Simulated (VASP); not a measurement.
# Si11BN16 (a cell with a defect) in VASP: notebook

Aim: see how the results for Si11BN16 (a cell with a defect) move with the level of theory and the settings. Levels: LDA, PBE, r2SCAN. Tasks: single point.

Everything below comes from runs of VASP 6.6.1. Logs are shortened: lines on timing, memory, paths and dates and some standing lists are left out, and cuts for length are marked.

## Step 1: The cell of the first run

The cell holds a defect, 28 atoms: a = 7.663 Å, b = 7.663 Å, c = 5.852 Å, α = 90.00°, β = 90.00°, γ = 120.00°.

## Step 2: Single point, LDA

Contents of INCAR:

```
  PREC = Accurate
  ENCUT = 520
  EDIFF = 1E-6
  ISMEAR = -1
  SIGMA = 0.01
  LREAL = F
  LASPH = T
  NELM = 120
  ALGO = Normal
  ISIF = 2
  LWAVE = F
  LCHARG = F
  GGA = CA
  NELECT = 126.0
  NBANDS = 84
  GGA_COMPAT = F
```

Contents of KPOINTS:

```
Automatic mesh
0
Gamma
  1 1 1
  0.25 0.25 0.25
```

Contents of POSCAR:

```
Si11BN16
1.0
    7.6633883346      0.0000000000      0.0000000000
   -3.8316941673      6.6366889768      0.0000000000
    0.0000000000      0.0000000000      5.8522779955
Si N B
11 16 1
Direct
    0.2293811748      0.8335773864      0.3775839616
    0.4086056804      0.2315130054      0.1243171639
    0.8260707110      0.5969899069      0.1265228543
    0.1803381948      0.4032284339      0.3765764988
    0.5908171237      0.7696592659      0.3741644622
    0.7753050356      0.1738045089      0.1259843794
    0.2292226274      0.8334282123      0.8678284644
    0.8156553229      0.5890756018      0.6260809782
    0.1805728057      0.4034489748      0.8665447469
    0.5906908245      0.7698550374      0.8736569443
    0.7621389412      0.1735395934      0.6256892645
    0.3303554406      0.6693036102      0.3695949084
    0.6714654941      0.3333927864      0.1312567739
    0.9653362453      0.6693426844      0.3787975469
    0.2948494253      0.9707900439      0.1225955585
    0.6622860153      0.6952676674      0.1242248848
    0.3409396813      0.2987383152      0.3899085280
    0.0402739070      0.3251369421      0.1217140917
    0.6998813786      0.0302993805      0.3752451702
    0.3303185004      0.6695128571      0.8652404159
    0.6468590613      0.3248726751      0.6281784321
    0.9646926902      0.6683482635      0.8730589933
    0.3030059619      0.9865753669      0.6228958097
    0.6645573719      0.7000437647      0.6242897204
    0.3421752070      0.2992040035      0.8577741731
    0.0281958927      0.3301176514      0.6217619587
    0.7001552545      0.0307607934      0.8764344147
    0.4069735061      0.2263687600      0.6236537554
```

Potentials or basis: VASP PAW LDA potentials, release 64 (Si, N, B).

On the command line:

```bash
$ cat potpaw_LDA.64/Si/POTCAR potpaw_LDA.64/N/POTCAR potpaw_LDA.64/B/POTCAR > POTCAR
$ mpirun -np 1 vasp_std > vasp.out
```

OUTCAR:

```text
PREC = Accurate
   ENCUT = 520
   EDIFF = 1E-6
   ISMEAR = -1
   LREAL = F
   LASPH = T
   NELM = 120
   ISIF = 2
   GGA = CA
   NELECT = 126.0

 ion  position               nearest neighbor table
   1  0.229  0.834  0.378-  15 1.75  23 1.76  14 1.77  12 1.78   7 2.87   7 2.98   2 3.03   5 3.04
                             3 3.07   8 3.12   4 3.13
   2  0.409  0.232  0.124-  15 1.74  13 1.76  17 1.79  25 1.80   3 3.02   1 3.03   7 3.04   4 3.05
                             6 3.06   9 3.06
   3  0.826  0.597  0.127-  14 1.74  22 1.75  16 1.76  13 1.76   8 2.92   8 2.93   2 3.02   1 3.07
                             6 3.07   5 3.08   7 3.09  10 3.10
   4  0.180  0.403  0.377-  26 1.75  18 1.76  12 1.77  17 1.77   9 2.87   9 2.98   5 2.99   2 3.05
                             6 3.07   1 3.13  11 3.14
   5  0.591  0.770  0.374-  19 1.74  12 1.74  24 1.75  16 1.75  10 2.92  10 2.93   4 2.99   1 3.04
                             6 3.05  11 3.07   8 3.07   3 3.08
   6  0.775  0.174  0.126-  27 1.74  19 1.74  13 1.76  18 1.76  11 2.93  11 2.93   5 3.05   2 3.06
                            10 3.06   3 3.07   4 3.07   9 3.10
   7  0.229  0.833  0.868-  15 1.75  23 1.76  22 1.77  20 1.78   1 2.87   1 2.98   2 3.04  10 3.04
                             3 3.09   8 3.10   9 3.13
   8  0.816  0.589  0.626-  24 1.75  22 1.75  14 1.76  21 1.78   3 2.92   3 2.93  11 3.00  10 3.06
                             5 3.07   7 3.10   1 3.12
   9  0.181  0.403  0.867-  26 1.75  18 1.76  20 1.77  25 1.78   4 2.87   4 2.98  10 2.99   2 3.06
                             6 3.10  11 3.12   7 3.13
  10  0.591  0.770  0.874-  27 1.74  24 1.74  20 1.74  16 1.76   5 2.92   5 2.93   9 2.99   7 3.04
                            11 3.06   8 3.06   6 3.06   3 3.10
  11  0.762  0.174  0.626-  27 1.75  19 1.75  21 1.77  26 1.78   6 2.93   6 2.93   8 3.00  10 3.06
                             5 3.07   9 3.12   4 3.14
  12  0.330  0.669  0.370-   5 1.74   4 1.77   1 1.78
  13  0.671  0.333  0.131-   3 1.76   2 1.76   6 1.76
  14  0.965  0.669  0.379-   3 1.74   8 1.76   1 1.77
  15  0.295  0.971  0.123-   2 1.74   7 1.75   1 1.75
  16  0.662  0.695  0.124-   5 1.75   3 1.76  10 1.76
  17  0.341  0.299  0.390-  28 1.65   4 1.77   2 1.79
[... 8 lines left out ...]
  26  0.028  0.330  0.622-   9 1.75   4 1.75  11 1.78
  27  0.700  0.031  0.876-  10 1.74   6 1.74  11 1.75
  28  0.407  0.226  0.624-  23 1.60  21 1.60  25 1.65  17 1.65

  LATTYP: Found a hexagonal cell.
 ALAT       =     7.6633883346
 C/A-ratio  =     0.7636671587

  Lattice vectors:

 A1 = (   7.6633883346,   0.0000000000,   0.0000000000)
 A2 = (  -3.8316941673,   6.6366889768,   0.0000000000)
 A3 = (   0.0000000000,   0.0000000000,   5.8522779955)

Analysis of symmetry for initial positions (statically):
=====================================================================
 Subroutine PRICEL returns:
 Original cell was already a primitive cell.

 Routine SETGRP: Setting up the symmetry group for a
 hexagonal supercell.

 Subroutine GETGRP returns: Found  1 space group operations
 (whereof  1 operations were pure point group operations)
 out of a pool of 24 trial point group operations.

The static configuration has the point symmetry C_1 .

Analysis of symmetry for dynamics (positions and initial velocities):
=====================================================================
 Subroutine PRICEL returns:
 Original cell was already a primitive cell.

 Routine SETGRP: Setting up the symmetry group for a
 hexagonal supercell.

 Subroutine GETGRP returns: Found  1 space group operations
 (whereof  1 operations were pure point group operations)
 out of a pool of 24 trial point group operations.

The dynamic configuration has the point symmetry C_1 .

 Subroutine INISYM returns: Found  1 space group operations
 (whereof  1 operations are pure point group operations),
 and found     1 'primitive' translations

----------------------------------------------------------------------------------------

                                     Primitive cell

  volume of cell :     297.6441

  direct lattice vectors                    reciprocal lattice vectors
     7.663388335  0.000000000  0.000000000     0.130490581  0.075338772  0.000000000
    -3.831694167  6.636688977  0.000000000     0.000000000  0.150677545  0.000000000
     0.000000000  0.000000000  5.852277995     0.000000000  0.000000000  0.170873633

  length of vectors
     7.663388335  7.663388335  5.852277995     0.150677545  0.150677545  0.170873633

  position of ions in fractional coordinates (direct lattice)
     0.229381175  0.833577386  0.377583962
     0.408605680  0.231513005  0.124317164
     0.826070711  0.596989907  0.126522854
     0.180338195  0.403228434  0.376576499
     0.590817124  0.769659266  0.374164462
     0.775305036  0.173804509  0.125984379
[... 20 lines left out ...]
     0.700155254  0.030760793  0.876434415
     0.406973506  0.226368760  0.623653755

  ion indices of the primitive-cell ions
   primitive index   ion index
                 1           1
                 2           2
                 3           3
                 4           4
                 5           5
                 6           6
[... 20 lines left out ...]
                27          27
                28          28

----------------------------------------------------------------------------------------

 KPOINTS: Automatic mesh

Automatic generation of k-mesh.
 Grid dimensions read from file:
 generate k-points for:    1    1    1

 Generating k-lattice:

  Cartesian coordinates                     Fractional coordinates (reciprocal lattice)
     0.130490581  0.075338772  0.000000000     1.000000000 -0.000000000  0.000000000
     0.000000000  0.150677545  0.000000000     0.000000000  1.000000000  0.000000000
     0.000000000  0.000000000  0.170873633     0.000000000  0.000000000  1.000000000

  Length of vectors
     0.150677545  0.150677545  0.170873633

  Shift w.r.t. Gamma in fractional coordinates (k-lattice)
     0.250000000  0.250000000  0.250000000

 Subroutine IBZKPT returns following result:
 ===========================================

 Found      6 irreducible k-points:

 Following reciprocal coordinates:
            Coordinates               Weight
  0.250000  0.250000  0.250000      2.000000
 -0.250000  0.500000  0.250000      2.000000
  0.500000  0.250000  0.250000      2.000000
 -0.250000 -0.250000  0.250000      2.000000
  0.250000  0.500000  0.250000      2.000000
  0.500000 -0.250000  0.250000      2.000000
   k-points           NKPTS =      6   k-points in BZ     NKDIM =      6   number of bands    NBANDS=     84
   number of dos      NEDOS =    301   number of ions     NIONS =     28
   total plane-waves  NPLWV = 172800
   dimension x,y,z NGX =    60 NGY =   60 NGZ =   48
   dimension x,y,z NGXF=   120 NGYF=  120 NGZF=   96
   ions per type =              11  16   1
   NGX,Y,Z   is equivalent  to a cutoff of  13.02, 13.02, 13.64 a.u.
   NGXF,Y,Z  is equivalent  to a cutoff of  26.03, 26.03, 27.27 a.u.
 SYSTEM =  unknown system
   PREC   = accura    normal or accurate (medium, high low for compatibility)
   ISTART =      0    job   : 0-new  1-cont  2-samecut
   ICHARG =      2    charge: 1-file 2-atom 10-const
   ISPIN  =      1    spin polarized calculation?
   LNONCOLLINEAR =      F non collinear calculations
   LSORBIT =      F    spin-orbit coupling
   LASPH  =      T    aspherical Exc in radial PAW
   ENCUT  =  520.0 eV  38.22 Ry    6.18 a.u.  14.25 14.25 10.88*2*pi/ulx,y,z
   NELM   =    120;   NELMIN=  2; NELMDL= -5     # of ELM steps
   EDIFF  = 0.1E-05   stopping-criterion for ELM
   LREAL  =      F    real-space projection
   EDIFFG = 0.1E-04   stopping-criterion for IOM
   NSW    =      0    number of steps for IOM
   IBRION =     -1    ionic relax: 0-MD 1-quasi-New 2-CG
   NFREE  =      0    steps in history (QN), initial steepest desc. (CG)
   ISIF   =      2    stress and relaxation
   ISYM   =      2    0-nonsym 1-usesym 2-fastsym
   POTIM  = 0.5000    time-step for ionic-motion
   TEBEG  =    0.0;   TEEND  =   0.0 temperature during run
   PSTRESS=    0.0 pullay stress
   NELECT =     126.0000    total number of electrons
   NUPDOWN=      -1.0000    fix difference up-down
   EMIN   =  10.00;   EMAX   =-10.00  energy-range for DOS
   EFERMI =   0.00;   METHOD = LEGACY
   ISMEAR =    -1;   SIGMA  =   0.01  broadening in eV -4-tet -1-fermi 0-gaus
   EFERMI_NEDOS =   21; number of points for ismear=-14 and -15
   IALGO  =     38    algorithm
   IMIX   =      4    mixing-type and parameters
     AMIX     =   0.40;   BMIX     =  1.00
     AMIX_MAG =   1.60;   BMIX_MAG =  1.00
  volume/ion in A,a.u.               =      10.63        71.74
  Fermi-wavevector in a.u.,A,eV,Ry     =   1.229228  2.322905 20.558438  1.511003
  Thomas-Fermi vector in A             =   2.364124
   LORBIT       =      0    0 simple, 1 ext, 2 COOP (PROOUT), +10 PAW based schemes
   GGA     = CA    functional components
   LHFCALC =     F    Hartree Fock is set to
   AEXX    =    0.0000 exact exchange contribution
   IVDW    =     0    specifies the selected vdW correction
   LEPSILON=     F    determine dielectric tensor
   LRPA    =     F    only Hartree local field effects (RPA)
 non-spin polarized calculation
  energy-cutoff  :      520.00
  volume of cell :      297.64
 maximum number of plane-waves:      8005
 NGX is ok and might be reduce to    60
   NGX = 29   NGY = 29   NGZ = 21

 number of electron     125.9999999 magnetization

 Free energy of the ion-electron system (eV)
  ---------------------------------------------------
  ext. energy  EPLUGINS =         0.00000000
  ---------------------------------------------------
  free energy    TOTEN  =      -256.59824866 eV

  energy without entropy =     -256.59785784  energy(sigma->0) =     -256.59805325

 E-fermi :   5.4446     XC(G=0): -10.9822

 val. band max:        5.3878349700   @ k =   0.5000  -0.2500   0.2500
 cond. band min:       5.4959697040   @ k =  -0.2500   0.5000   0.2500
 fundamental gap:      0.1081347340
 Fermi energy:         5.4445624579

 k-point     1 :       0.2500    0.2500    0.2500
  band No.  band energies     occupation
      1     -11.2800      2.00000
      2     -10.8570      2.00000
      3     -10.6377      2.00000
      4     -10.0328      2.00000
      5      -9.7567      2.00000
      6      -9.6990      2.00000
[... 67 lines left out ...]
     74      11.9708      0.00000
     75      12.1157      0.00000

 k-point     2 :      -0.2500    0.5000    0.2500
  band No.  band energies     occupation
      1     -11.2819      2.00000
      2     -10.8808      2.00000
      3     -10.6102      2.00000
      4     -10.0303      2.00000
      5      -9.7378      2.00000
      6      -9.6744      2.00000
[... 67 lines left out ...]
     74      12.0142      0.00000
     75      12.0836      0.00000

 k-point     3 :       0.5000    0.2500    0.2500
  band No.  band energies     occupation
      1     -11.2970      2.00000
      2     -10.8270      2.00000
      3     -10.6515      2.00000
      4     -10.0439      2.00000
      5      -9.6731      2.00000
      6      -9.6367      2.00000
[... 223 lines left out ...]
     74      12.0063      0.00000
     75      12.0969      0.00000

 k-point     6 :       0.5000   -0.2500    0.2500
  band No.  band energies     occupation
      1     -11.2970      2.00000
      2     -10.8257      2.00000
      3     -10.6516      2.00000
      4     -10.0443      2.00000
      5      -9.6811      2.00000
      6      -9.6413      2.00000
[... 67 lines left out ...]
     74      12.0176      0.00000
     75      12.0645      0.00000
 [bands above 75 left out]

------------------------ aborting loop because EDIFF is reached ----------------------------------------

  FORCE on cell =-STRESS in cart. coord.  units (eV):
  Direction    XX          YY          ZZ          XY          YZ          ZX
  --------------------------------------------------------------------------------------
  -------------------------------------------------------------------------------------
  Total      -35.3580908    -32.0762111    -36.9430663      1.5872097      0.3664930     -0.0603055
  in kB     -190.3277628   -172.6618533   -198.8594690      8.5437328      1.9727816     -0.3246162
  external PRESSURE =    -187.2830284 kB  Pullay stress =       0.0000000 kB

 VOLUME and BASIS-vectors are now :
 -----------------------------------------------------------------------------
  energy-cutoff  :      520.00
  volume of cell :      297.64
      direct lattice vectors                 reciprocal lattice vectors
     7.663388335  0.000000000  0.000000000     0.130490581  0.075338772  0.000000000
    -3.831694167  6.636688977  0.000000000     0.000000000  0.150677545  0.000000000
     0.000000000  0.000000000  5.852277995     0.000000000  0.000000000  0.170873633

 POSITION                                       TOTAL-FORCE (eV/Angst)
 -----------------------------------------------------------------------------------
     -1.43618      5.53219      2.20973         0.015927     -0.246395     -0.041543
      2.24422      1.53648      0.72754        -0.147871      0.256979      0.026635
      4.04302      3.96204      0.74045        -0.144836     -0.063373     -0.055381
     -0.16305      2.67610      2.20383         0.146181      0.019069      0.020733
      1.57856      5.10799      2.18971         0.126845     -0.278424      0.037993
      5.27550      1.15349      0.73730         0.076272      0.223467     -0.018299
[... 20 lines left out ...]
      5.24770      0.20415      5.12914        -0.107489      0.151769     -0.042030
      2.25142      1.50234      3.64980        -0.195829      0.231397      0.055154
 -----------------------------------------------------------------------------------
    total drift:                               -0.000389     -0.000316      0.000024

  FREE ENERGIE OF THE ION-ELECTRON SYSTEM (eV)
  ---------------------------------------------------
  free  energy   TOTEN  =      -256.5982486635 eV

  energy  without entropy=     -256.5978578424  energy(sigma->0) =     -256.59805325
```

It took 5.1 min on 1 thread of Intel Xeon 8259CL, shared host; peak memory 0.35 GiB.

Results:

| Property | Result |
| --- | --- |
| Free energy | -256.5982 eV |
| Largest force | 0.318 eV/Å |

Forces on the atoms (eV/Å):
```
Si   0.016 -0.246 -0.042
Si  -0.148  0.257  0.027
Si  -0.145 -0.063 -0.055
Si   0.146  0.019  0.021
Si   0.127 -0.278  0.038
Si   0.076  0.223 -0.018
Si  -0.029 -0.253  0.064
Si  -0.184 -0.006 -0.045
Si   0.145 -0.001  0.020
Si   0.161 -0.273 -0.019
Si   0.118  0.203 -0.047
N   -0.134 -0.015  0.202
N    0.152  0.085 -0.205
N    0.104  0.084 -0.040
N    0.100 -0.153  0.040
N   -0.028  0.087 -0.027
N    0.078 -0.054 -0.027
N   -0.177 -0.069  0.060
N   -0.081  0.170 -0.053
N   -0.112 -0.023  0.180
N    0.087  0.045 -0.162
N    0.142  0.114 -0.007
N    0.112 -0.155  0.011
N   -0.033  0.057 -0.014
N   -0.010 -0.060  0.003
N   -0.180 -0.078  0.081
N   -0.107  0.152 -0.042
B   -0.196  0.231  0.055
```

Caveat: the cell carries a net charge on a neutralising background, which shifts energy and pressure; the cell is charged against a uniform background, so pressure and absolute levels hang on convention.

(Continued in part 2 of 3.)
